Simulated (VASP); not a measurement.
# Zr2AlC: the relaxed cell at several levels, part 2 of 3

How much does the cell of Zr2AlC depend on the functional? The start is a computed cell from the Materials Project.

VASP 6.6.1, plane waves and PAW; the level of theory is named at each step.

Still holding for the runs below: The k-mesh is coarse for a metal.

So far. Step 2 (Relaxation with LDA): It ends with a largest force of 0.010 eV/Å and a pressure of 0.00 GPa. The conventional cell has a = 3.274 and c = 14.428 Å.

## (3) Relaxation with PBEsol

This step: PBEsol; plane waves and PAW (Zr_sv, Al, C) (VASP 6.6.1).

PBEsol restores the gradient expansion of exchange and is tuned for the cells of solids.

File INCAR:

```
SYSTEM = Zr2AlC
PREC = Accurate
ENCUT = 560
EDIFF = 1E-06
NELM = 100
ISMEAR = -1
SIGMA = 0.05
LREAL = .FALSE.
ALGO = Normal
GGA = PS
NBANDS = 39
LASPH = .TRUE.
LORBIT = 11
LWAVE = .FALSE.
LCHARG = .FALSE.
KPAR = 8
IBRION = 2
NSW = 60
ISIF = 3
EDIFFG = -0.01
```

File POSCAR:

```
Zr2AlC
1.0
    3.3194038020      0.0000000000      0.0000000000
   -1.6597019010      2.8746880180      0.0000000000
    0.0000000000      0.0000000000     14.5819578300
Zr Al C
4 2 2
Direct
    0.3333333300      0.6666666700      0.0867560100
    0.6666666700      0.3333333300      0.5867560100
    0.6666666700      0.3333333300      0.9132439900
    0.3333333300      0.6666666700      0.4132439900
    0.3333333300      0.6666666700      0.7500000000
    0.6666666700      0.3333333300      0.2500000000
    0.0000000000      0.0000000000      0.0000000000
    0.0000000000      0.0000000000      0.5000000000
```

File KPOINTS:

```
Automatic mesh
0
Gamma
8 8 2
0 0 0
```

PAW data sets: Zr_sv, Al and C (PBE family, release 64).

Started as:

```console
> mpirun -np 8 vasp_std
```

Log:

```text
[banner, memory and clock lines left out]
running    8 mpi-ranks, on    1 nodes
 distrk:  each k-point on    1 cores,    8 groups
 distr:  one band on    1 cores,    1 groups

 POSCAR found type information on POSCAR ZrAlC
 POSCAR found :  3 types and       8 ions
 [... a notice as in an earlier step ...]

 [... a notice as in an earlier step ...]

 LDA part: xc-table for (Slater+PW92), standard interpolation
 POSCAR, INCAR and KPOINTS ok, starting setup
 FFT: planning ... GRIDC
 FFT: planning ... GRID_SOFT
 FFT: planning ... GRID
 WAVECAR not read
 entering main loop
       N       E                     dE             d eps       ncg     rms          rms(c)
DAV:   1     0.577254190818E+03    0.57725E+03   -0.32754E+04  1560   0.162E+03
DAV:   2    -0.241758788085E+02   -0.60143E+03   -0.58429E+03  1836   0.437E+02
DAV:   3    -0.753181741524E+02   -0.51142E+02   -0.50295E+02  2480   0.103E+02
DAV:   4    -0.789395790145E+02   -0.36214E+01   -0.36139E+01  2352   0.245E+01
DAV:   5    -0.791316991431E+02   -0.19212E+00   -0.19210E+00  2251   0.475E+00    0.361E+01
DAV:   6    -0.694142043339E+02    0.97175E+01   -0.58861E+01  1695   0.289E+01    0.135E+01
DAV:   7    -0.694393661069E+02   -0.25162E-01   -0.62397E+00  2164   0.974E+00    0.590E+00
DAV:   8    -0.694021379197E+02    0.37228E-01   -0.58687E-01  1855   0.311E+00    0.143E+00
DAV:   9    -0.693979526268E+02    0.41853E-02   -0.89811E-02  2145   0.115E+00    0.634E-01
DAV:  10    -0.693980526821E+02   -0.10006E-03   -0.10776E-02  1982   0.655E-01    0.869E-02
DAV:  11    -0.693980973991E+02   -0.44717E-04   -0.82323E-04  2152   0.148E-01    0.460E-02
DAV:  12    -0.693980753208E+02    0.22078E-04   -0.10959E-04  2026   0.555E-02    0.114E-02
DAV:  13    -0.693980763306E+02   -0.10097E-05   -0.14176E-05  1928   0.228E-02    0.533E-03
DAV:  14    -0.693980764406E+02   -0.10999E-06   -0.79502E-07  1193   0.580E-03
   1 F= -.69398076E+02 E0= -.69379576E+02  d E =-.693981E+02
 curvature:   0.00 expect dE= 0.000E+00 dE for cont linesearch  0.000E+00
 trial: gam= 0.00000 g(F)=  0.137E-01 g(S)=  0.152E+00 ort = 0.000E+00 (trialstep = 0.100E+01)
 search vector abs. value=  0.166E+00
 bond charge predicted
       N       E                     dE             d eps       ncg     rms          rms(c)
DAV:   1    -0.703120593468E+02   -0.91398E+00   -0.40427E+01  1595   0.448E+01    0.129E+01
DAV:   2    -0.695247723450E+02    0.78729E+00   -0.34560E+00  1707   0.119E+01    0.411E+00
DAV:   3    -0.693146448123E+02    0.21013E+00   -0.10183E+00  2125   0.551E+00    0.169E+00
DAV:   4    -0.693324085811E+02   -0.17764E-01   -0.13646E-01  2155   0.121E+00    0.612E-01
DAV:   5    -0.693423031043E+02   -0.98945E-02   -0.27498E-02  2200   0.693E-01    0.530E-01
DAV:   6    -0.693497544635E+02   -0.74514E-02   -0.20425E-02  2278   0.513E-01    0.154E-01
DAV:   7    -0.693498874214E+02   -0.13296E-03   -0.82301E-04  2069   0.148E-01    0.731E-02
DAV:   8    -0.693499394845E+02   -0.52063E-04   -0.18091E-04  1907   0.774E-02    0.250E-02
DAV:   9    -0.693499365226E+02    0.29620E-05   -0.18404E-05  1986   0.193E-02    0.137E-02
DAV:  10    -0.693499348720E+02    0.16506E-05   -0.52309E-06  1537   0.112E-02    0.329E-03
DAV:  11    -0.693499347057E+02    0.16629E-06   -0.55861E-07  1004   0.452E-03
   2 F= -.69349935E+02 E0= -.69331845E+02  d E =0.481417E-01
[...]
3 F= -.69431312E+02 E0= -.69412946E+02  d E =-.332357E-01
[...]
4 F= -.69431311E+02 E0= -.69412948E+02  d E =-.332349E-01
 curvature:  -0.18 expect dE=-0.299E-03 dE for cont linesearch -0.315E-05
 ZBRENT: accuracy reached
 trial: gam= 0.01989 g(F)=  0.284E-03 g(S)=  0.133E-02 ort =-0.168E-02 (trialstep = 0.880E+00)
 search vector abs. value=  0.162E-02
 bond charge predicted
       N       E                     dE             d eps       ncg     rms          rms(c)
DAV:   1    -0.694340282007E+02   -0.27170E-02   -0.16951E-01  1560   0.265E+00    0.302E-01
DAV:   2    -0.694324508417E+02    0.15774E-02   -0.66186E-03  1751   0.451E-01    0.136E-01
DAV:   3    -0.694320014741E+02    0.44937E-03   -0.10866E-03  2031   0.188E-01    0.611E-02
DAV:   4    -0.694319648805E+02    0.36594E-04   -0.18210E-04  2242   0.651E-02    0.367E-02
DAV:   5    -0.694319703397E+02   -0.54593E-05   -0.16756E-05  2102   0.196E-02    0.107E-02
DAV:   6    -0.694319713668E+02   -0.10271E-05   -0.54915E-06  1788   0.123E-02    0.265E-03
DAV:   7    -0.694319715780E+02   -0.21118E-06   -0.52995E-07   997   0.397E-03
   5 F= -.69431972E+02 E0= -.69413532E+02  d E =-.660188E-03
 trial-energy change:   -0.000660  1 .order   -0.000661   -0.001394    0.000071
 step:   0.8374(harm=  0.8374)  dis= 0.00133  next Energy=   -69.431974 (dE=-0.663E-03)
 reached required accuracy - stopping structural energy minimisation
```

It took 3.1 min on 8 MPI ranks of AMD EPYC 7R43, shared host; peak memory 3.1 GiB.

OUTCAR, selected parts (step 3):

```text
 Found     20 irreducible k-points:

   NELECT =      62.0000    total number of electrons

 E-fermi :   8.0407

 k-point     1 :       0.0000    0.0000    0.0000
  band No.  band energies     occupation
    ...
     24       5.6751      2.00000
     25       5.6814      2.00000
     26       5.6814      2.00000
     27       6.3272      2.00000
     28       7.1862      2.00000
     29       8.4472      0.00059
     30       9.0376      0.00000
     31       9.3744      0.00000
     32       9.3744      0.00000
     33       9.4127      0.00000
    ...

 k-point     2 :       0.1250   -0.0000    0.0000
  band No.  band energies     occupation
    ...
     24       5.4133      2.00000
     25       5.7544      2.00000
     26       5.7606      2.00000
     27       6.8410      2.00000
     28       7.1327      2.00000
     29       8.4648      0.00041
     30       8.7190      0.00000
     31       8.7196      0.00000
     32       9.2360      0.00000
     33       9.6410      0.00000
    ...

  Total        0.0391377      0.0391377      0.0397928      0.0000000     -0.0000000     -0.0000000
  in kB        0.4606835      0.4606835      0.4683950      0.0000000     -0.0000000     -0.0000000
  external PRESSURE =       0.4632540 kB  Pullay stress =       0.0000000 kB

  energy-cutoff  :      560.00
  volume of cell :      136.11
      direct lattice vectors                 reciprocal lattice vectors
     3.291325386 -0.000000000  0.000000000     0.303828969  0.175415737 -0.000000000
    -1.645662693  2.850371396 -0.000000000     0.000000000  0.350831475 -0.000000000
     0.000000000  0.000000000 14.508780659     0.000000000  0.000000000  0.068923780

 POSITION                                       TOTAL-FORCE (eV/Angst)
 -----------------------------------------------------------------------------------
     -0.00000      1.90025      1.25512         0.000000     -0.000000     -0.006681
      1.64566      0.95012      8.50951         0.000000      0.000000     -0.006681
      1.64566      0.95012     13.25366        -0.000000      0.000000      0.006681
     -0.00000      1.90025      5.99927         0.000000     -0.000000      0.006681
     -0.00000      1.90025     10.88159         0.000000     -0.000000     -0.000000
      1.64566      0.95012      3.62720         0.000000     -0.000000     -0.000000
      3.29133     -0.00000      0.00000         0.000000     -0.000000     -0.000000
      3.29133     -0.00000      7.25439         0.000000     -0.000000     -0.000000
 -----------------------------------------------------------------------------------
    total drift:                               -0.000022      0.000013     -0.000000

  FREE ENERGIE OF THE ION-ELECTRON SYSTEM (eV)
  ---------------------------------------------------
  free  energy   TOTEN  =       -69.4319715780 eV

  energy  without entropy=      -69.3950915066  energy(sigma->0) =      -69.41353154

 total charge
# of ion       s       p       d       tot
------------------------------------------
    1        2.187   6.022   1.668   9.877
    2        2.187   6.022   1.668   9.877
    3        2.187   6.022   1.668   9.877
    4        2.187   6.022   1.668   9.877
    5        0.444   0.336   0.000   0.781
    6        0.444   0.336   0.000   0.781
    7        0.882   1.509   0.000   2.391
    8        0.882   1.509   0.000   2.391
--------------------------------------------------
tot         11.402  27.778   6.673  45.852

[... 9 parts as in an earlier step ...]

[... 5 further parts left out ...]
```

The PAW data sets were made with PBE, which is usual practice but a small mismatch for other functionals.

Relaxation path:

```csv
step,energy less that of the first step (eV),largest force (eV/Å),pressure (GPa),volume (Å³)
1,0.0000,0.2668,-3.34,139.14
2,0.0481,0.5500,5.62,131.98
3,-0.0332,0.0321,-0.06,136.29
4,-0.0332,0.0383,0.00,136.24
5,-0.0339,0.0067,0.05,136.11
```

```csv
"conventional cell, symmetrised",before,after,change
a (Å),3.319,3.291,-0.8 %
b (Å),3.319,3.291,-0.8 %
c (Å),14.582,14.509,-0.5 %
volume (Å³/atom),17.39,17.01,-2.2 %
```

Final coordinates:

```
Zr Al C
1.0
     3.29133    0.00000    0.00000
    -1.64566    2.85037    0.00000
     0.00000    0.00000   14.50878
Zr Al C
4 2 2
Direct
  0.33333 0.66667 0.08651
  0.66667 0.33333 0.58651
  0.66667 0.33333 0.91349
  0.33333 0.66667 0.41349
  0.33333 0.66667 0.75000
  0.66667 0.33333 0.25000
  0.00000 0.00000 0.00000
  0.00000 0.00000 0.50000
```

This step gave:

```
free energy (TOTEN)             : -69.4320 eV
energy at zero smearing         : -69.4135 eV
Fermi energy                    : 8.041 eV
pressure                        : 0.04633 GPa
SCF cycles over all ionic steps : 50
```

It ends at 17.01 Å³/atom, -2.2 % from the start, with 0.05 GPa left. The conventional cell has a = 3.291 and c = 14.509 Å.

## (4) Relaxation with r2SCAN

This step: r2SCAN; plane waves and PAW (Zr_sv, Al, C) (VASP 6.6.1).

r2SCAN adds the kinetic-energy density, costs more than a GGA and is run with LASPH.

Edit INCAR of step 3 so:

```diff
@@ -9,5 +9,5 @@
 ALGO = Normal
-GGA = PS
+METAGGA = R2SCAN
+LASPH = .TRUE.
 NBANDS = 39
-LASPH = .TRUE.
 LORBIT = 11
```

POSCAR is that of step 3.

KPOINTS is that of step 3.

Started as:

```console
> mpirun -np 8 vasp_std
```

Log:

```text
[banner, memory and clock lines left out]
running    8 mpi-ranks, on    1 nodes
[...]
[... a notice as in an earlier step ...]

 [... a notice as in an earlier step ...]

 LDA part: xc-table for (None), standard interpolation
 POSCAR, INCAR and KPOINTS ok, starting setup
[...]
entering main loop
       N       E                     dE             d eps       ncg     rms          rms(c)
DAV:   1     0.517656883879E+03    0.51766E+03   -0.33794E+04  1560   0.167E+03
DAV:   2    -0.102959253025E+03   -0.62062E+03   -0.60275E+03  1828   0.453E+02
DAV:   3    -0.159834582720E+03   -0.56875E+02   -0.55916E+02  2568   0.107E+02
DAV:   4    -0.164809787798E+03   -0.49752E+01   -0.49547E+01  2328   0.282E+01
[...]
DAV:  13    -0.130345885600E+03    0.67973E-05   -0.10807E-05  2016   0.153E-02    0.456E-03
DAV:  14    -0.130345884297E+03    0.13030E-05   -0.11978E-06  1203   0.678E-03    0.256E-03
DAV:  15    -0.130345884908E+03   -0.61069E-06   -0.50927E-07  1158   0.370E-03
   1 F= -.13034588E+03 E0= -.13032832E+03  d E =-.130346E+03
[... from here on, the cycles between the ionic steps are left out ...]
   2 F= -.13034605E+03 E0= -.13032845E+03  d E =-.163370E-03
   3 F= -.13034605E+03 E0= -.13032845E+03  d E =-.162713E-03
   4 F= -.13034610E+03 E0= -.13032849E+03  d E =-.523437E-04
 trial-energy change:   -0.000052  1 .order   -0.000049   -0.000201    0.000104
 step:   0.6516(harm=  0.6516)  dis= 0.00081  next Energy=  -130.346114 (dE=-0.664E-04)
 reached required accuracy - stopping structural energy minimisation
```

The job ended after 6.8 min (8 MPI ranks; peak memory 3 GiB).

Parts of OUTCAR (step 4):

```text
  Total        0.0413384      0.0413384      0.0657719     -0.0000000     -0.0000000     -0.0000000
  in kB        0.4764494      0.4764494      0.7580598     -0.0000000     -0.0000000     -0.0000000
  external PRESSURE =       0.5703195 kB  Pullay stress =       0.0000000 kB

 POSITION                                       TOTAL-FORCE (eV/Angst)
 -----------------------------------------------------------------------------------
     -0.00000      1.91674      1.26652        -0.000000     -0.000000     -0.003545
      1.65995      0.95837      8.54831        -0.000000      0.000000     -0.003545
      1.65995      0.95837     13.29705        -0.000000      0.000000      0.003545
     -0.00000      1.91674      6.01526         0.000000     -0.000000      0.003545
     -0.00000      1.91674     10.92268        -0.000000     -0.000000      0.000000
      1.65995      0.95837      3.64089        -0.000000     -0.000000      0.000000
      0.00000     -0.00000      0.00000        -0.000000     -0.000000      0.000000
      0.00000     -0.00000      7.28178        -0.000000     -0.000000      0.000000
 -----------------------------------------------------------------------------------
    total drift:                               -0.000022      0.000013     -0.000000

  FREE ENERGIE OF THE ION-ELECTRON SYSTEM (eV)
  ---------------------------------------------------
  free  energy   TOTEN  =      -130.3460999641 eV

  energy  without entropy=     -130.3108743640  energy(sigma->0) =     -130.32848716

[... 2 parts as in an earlier step ...]

[... 2 further parts left out ...]
[key lines of the parts left out:]
E-fermi :   8.0060
```

The steps of the relaxation:

```csv
step,energy less that of the first step (eV),largest force (eV/Å),pressure (GPa),volume (Å³)
1,0.0000,0.0402,0.03,139.14
2,-0.0002,0.0005,-0.12,139.22
3,-0.0002,0.0003,-0.11,139.21
4,-0.0002,0.0035,0.06,139.01
```

```csv
"conventional cell, symmetrised",before,after,change
a (Å),3.319,3.320,+0.0 %
b (Å),3.319,3.320,+0.0 %
c (Å),14.582,14.564,-0.1 %
volume (Å³/atom),17.39,17.38,-0.1 %
```

Final coordinates:

```cif
data_structure
_symmetry_space_group_name_H-M 'P 1'
_symmetry_Int_Tables_number 1
_cell_length_a 3.3199
_cell_length_b 3.3199
_cell_length_c 14.5636
_cell_angle_alpha 90.000
_cell_angle_beta 90.000
_cell_angle_gamma 120.000
_cell_volume 139.01
loop_
_atom_site_label
_atom_site_type_symbol
_atom_site_fract_x
_atom_site_fract_y
_atom_site_fract_z
_atom_site_occupancy
Zr1 Zr 0.33333 0.66667 0.08697 1
Zr2 Zr 0.66667 0.33333 0.58696 1
Zr3 Zr 0.66667 0.33333 0.91304 1
Zr4 Zr 0.33333 0.66667 0.41303 1
Al5 Al 0.33333 0.66667 0.75000 1
Al6 Al 0.66667 0.33333 0.25000 1
C7 C 0.00000 0.00000 0.00000 1
C8 C 0.00000 0.00000 0.50000 1
```

It ends at 17.38 Å³/atom, -0.1 % from the start, with 0.06 GPa left. The conventional cell has a = 3.320 and c = 14.564 Å.

## (5) Relaxation with r2SCAN + rVV10

This step: r2SCAN with rVV10; plane waves and PAW (Zr_sv, Al, C) (VASP 6.6.1).

LUSE_VDW switches on a nonlocal correlation term for dispersion.

Edit INCAR of step 4 so:

```diff
@@ -10,2 +10,6 @@
 METAGGA = R2SCAN
+LUSE_VDW = .TRUE.
+IVDW_NL = 2
+BPARAM = 11.95
+CPARAM = 0.0093
 LASPH = .TRUE.
```

POSCAR is that of step 4.

KPOINTS is that of step 4.

Started as:

```console
> mpirun -np 8 vasp_std
```

Log:

```text
[banner, memory and clock lines left out]
running    8 mpi-ranks, on    1 nodes
[...]
[... a notice as in an earlier step ...]

|                                                                             |
|               ----> ADVICE to this user running VASP <----                  |
|                                                                             |
|     You have switched on vdW-DFT.                                           |
|     This routine was written and supplied by Jiri Klimes. We recommend      |
|     that you carefully read and cite the following publications:            |
|       J. Klimes, D.R. Bowler, A. Michelides                                 |
|          J. Phys.: Cond Matt. 22 022201 (2010)                              |
|       J. Klimes, D.R. Bowler, A. Michelides                                 |
|          Phys. Rev. B. 83, 195131 (2011)                                    |
|     and references therein.                                                 |
[...]
Total rVV10 correction in eV:      1.0857889    66.5049662
Total rVV10 correction in eV:      1.0857889    66.5049662
Total rVV10 correction in eV:      1.0857889    66.5049662
Total rVV10 correction in eV:      1.0857916    66.5049662
Total rVV10 correction in eV:      1.0857916    66.5049662
Total rVV10 correction in eV:      1.0857916    66.5049662
Total rVV10 correction in eV:      1.0857916    66.5049662
Total rVV10 correction in eV:      1.0857916    66.5049662
Total rVV10 correction in eV:      1.0857916    66.5049662
Total rVV10 correction in eV:      1.0857916    66.5049662
Total rVV10 correction in eV:      1.0857916    66.5049662
   1 F= -.12925945E+03 E0= -.12924187E+03  d E =-.129259E+03
[... from here on, the cycles between the ionic steps are left out ...]
   2 F= -.12925943E+03 E0= -.12924179E+03  d E =0.256228E-04
   3 F= -.12926096E+03 E0= -.12924335E+03  d E =-.150450E-02
   4 F= -.12926147E+03 E0= -.12924377E+03  d E =-.508792E-03
   5 F= -.12926147E+03 E0= -.12924377E+03  d E =-.510189E-03
   6 F= -.12926153E+03 E0= -.12924383E+03  d E =-.579025E-04
 trial-energy change:   -0.000058  1 .order   -0.000056   -0.000100   -0.000013
 step:   1.0395(harm=  1.0395)  dis= 0.00042  next Energy=  -129.261525 (dE=-0.573E-04)
 reached required accuracy - stopping structural energy minimisation
```

The job ended after 21 min (8 MPI ranks; peak memory 5.7 GiB; 2.8 h of CPU time).

Parts of OUTCAR (step 5):

```text
  Total        0.0108054      0.0108054     -0.0088530     -0.0000000      0.0000000      0.0000000
  in kB        0.1251295      0.1251295     -0.1025197     -0.0000000      0.0000000      0.0000000
  external PRESSURE =       0.0492464 kB  Pullay stress =       0.0000000 kB

 POSITION                                       TOTAL-FORCE (eV/Angst)
 -----------------------------------------------------------------------------------
     -0.00000      1.91342      1.26702         0.000000     -0.000000      0.000784
      1.65707      0.95671      8.53964        -0.000000      0.000000      0.000784
      1.65707      0.95671     13.27821         0.000000      0.000000     -0.000784
     -0.00000      1.91342      6.00559         0.000000     -0.000000     -0.000784
     -0.00000      1.91342     10.90892        -0.000000     -0.000000      0.000000
      1.65707      0.95671      3.63631        -0.000000      0.000000      0.000000
      0.00000      0.00000      0.00000        -0.000000     -0.000000      0.000000
      0.00000      0.00000      7.27262        -0.000000      0.000000      0.000000
 -----------------------------------------------------------------------------------
    total drift:                               -0.000022      0.000013     -0.000000

  FREE ENERGIE OF THE ION-ELECTRON SYSTEM (eV)
  ---------------------------------------------------
  free  energy   TOTEN  =      -129.2615257672 eV

  energy  without entropy=     -129.2261411422  energy(sigma->0) =     -129.24383345

[... 2 parts as in an earlier step ...]

[... 2 further parts left out ...]
[key lines of the parts left out:]
E-fermi :   8.0359
```

Step by step:

```csv
step,energy less that of the first step (eV),largest force (eV/Å),pressure (GPa),volume (Å³)
1,0.0000,0.0466,-0.64,139.14
2,0.0000,0.0987,0.81,137.75
3,-0.0015,0.0722,0.08,138.45
4,-0.0020,0.0029,0.00,138.37
5,-0.0020,0.0006,0.00,138.36
6,-0.0021,0.0008,0.00,138.35
```

```csv
"conventional cell, symmetrised",before,after,change
a (Å),3.319,3.314,-0.2 %
b (Å),3.319,3.314,-0.2 %
c (Å),14.582,14.545,-0.3 %
volume (Å³/atom),17.39,17.29,-0.6 %
```

The relaxed structure:

```xyz
8
Lattice="3.3141 0.0000 0.0000 -1.6571 2.8701 0.0000 0.0000 0.0000 14.5452" Properties=species:S:1:pos:R:3 pbc="T T T"
Zr    0.0000    1.9134    1.2670
Zr    1.6571    0.9567    8.5396
Zr    1.6571    0.9567   13.2782
Zr    0.0000    1.9134    6.0056
Al    0.0000    1.9134   10.9089
Al    1.6571    0.9567    3.6363
C     0.0000    0.0000    0.0000
C     0.0000    0.0000    7.2726
```

It ends at 17.29 Å³/atom, -0.6 % from the start, with 0.00 GPa left. The conventional cell has a = 3.314 and c = 14.545 Å. Against plain r2SCAN, the dispersion term moves a by -0.2 % and c by -0.1 %.

(Part 2 of 3 ends here.)

[Lines on the potential files, build, host, timing and source positions are cut from VASP's logs without a mark.]

[Logs are printed without paths, hosts, clocks, repeated set-up lines and the standing remarks that a program may print on its own settings, such as how far it seeks lower states.]

[Hosts, paths, dates, database ids (printed as entryN), source tags and the programs' standing remarks are cut or masked in the printed files.]

[A measured line is paired with the nearest computed mode of its activity, which favours agreement.]

[In band tables of VASP the shares of atoms and orbitals are scaled to a sum of 1 inside the atoms' spheres.]
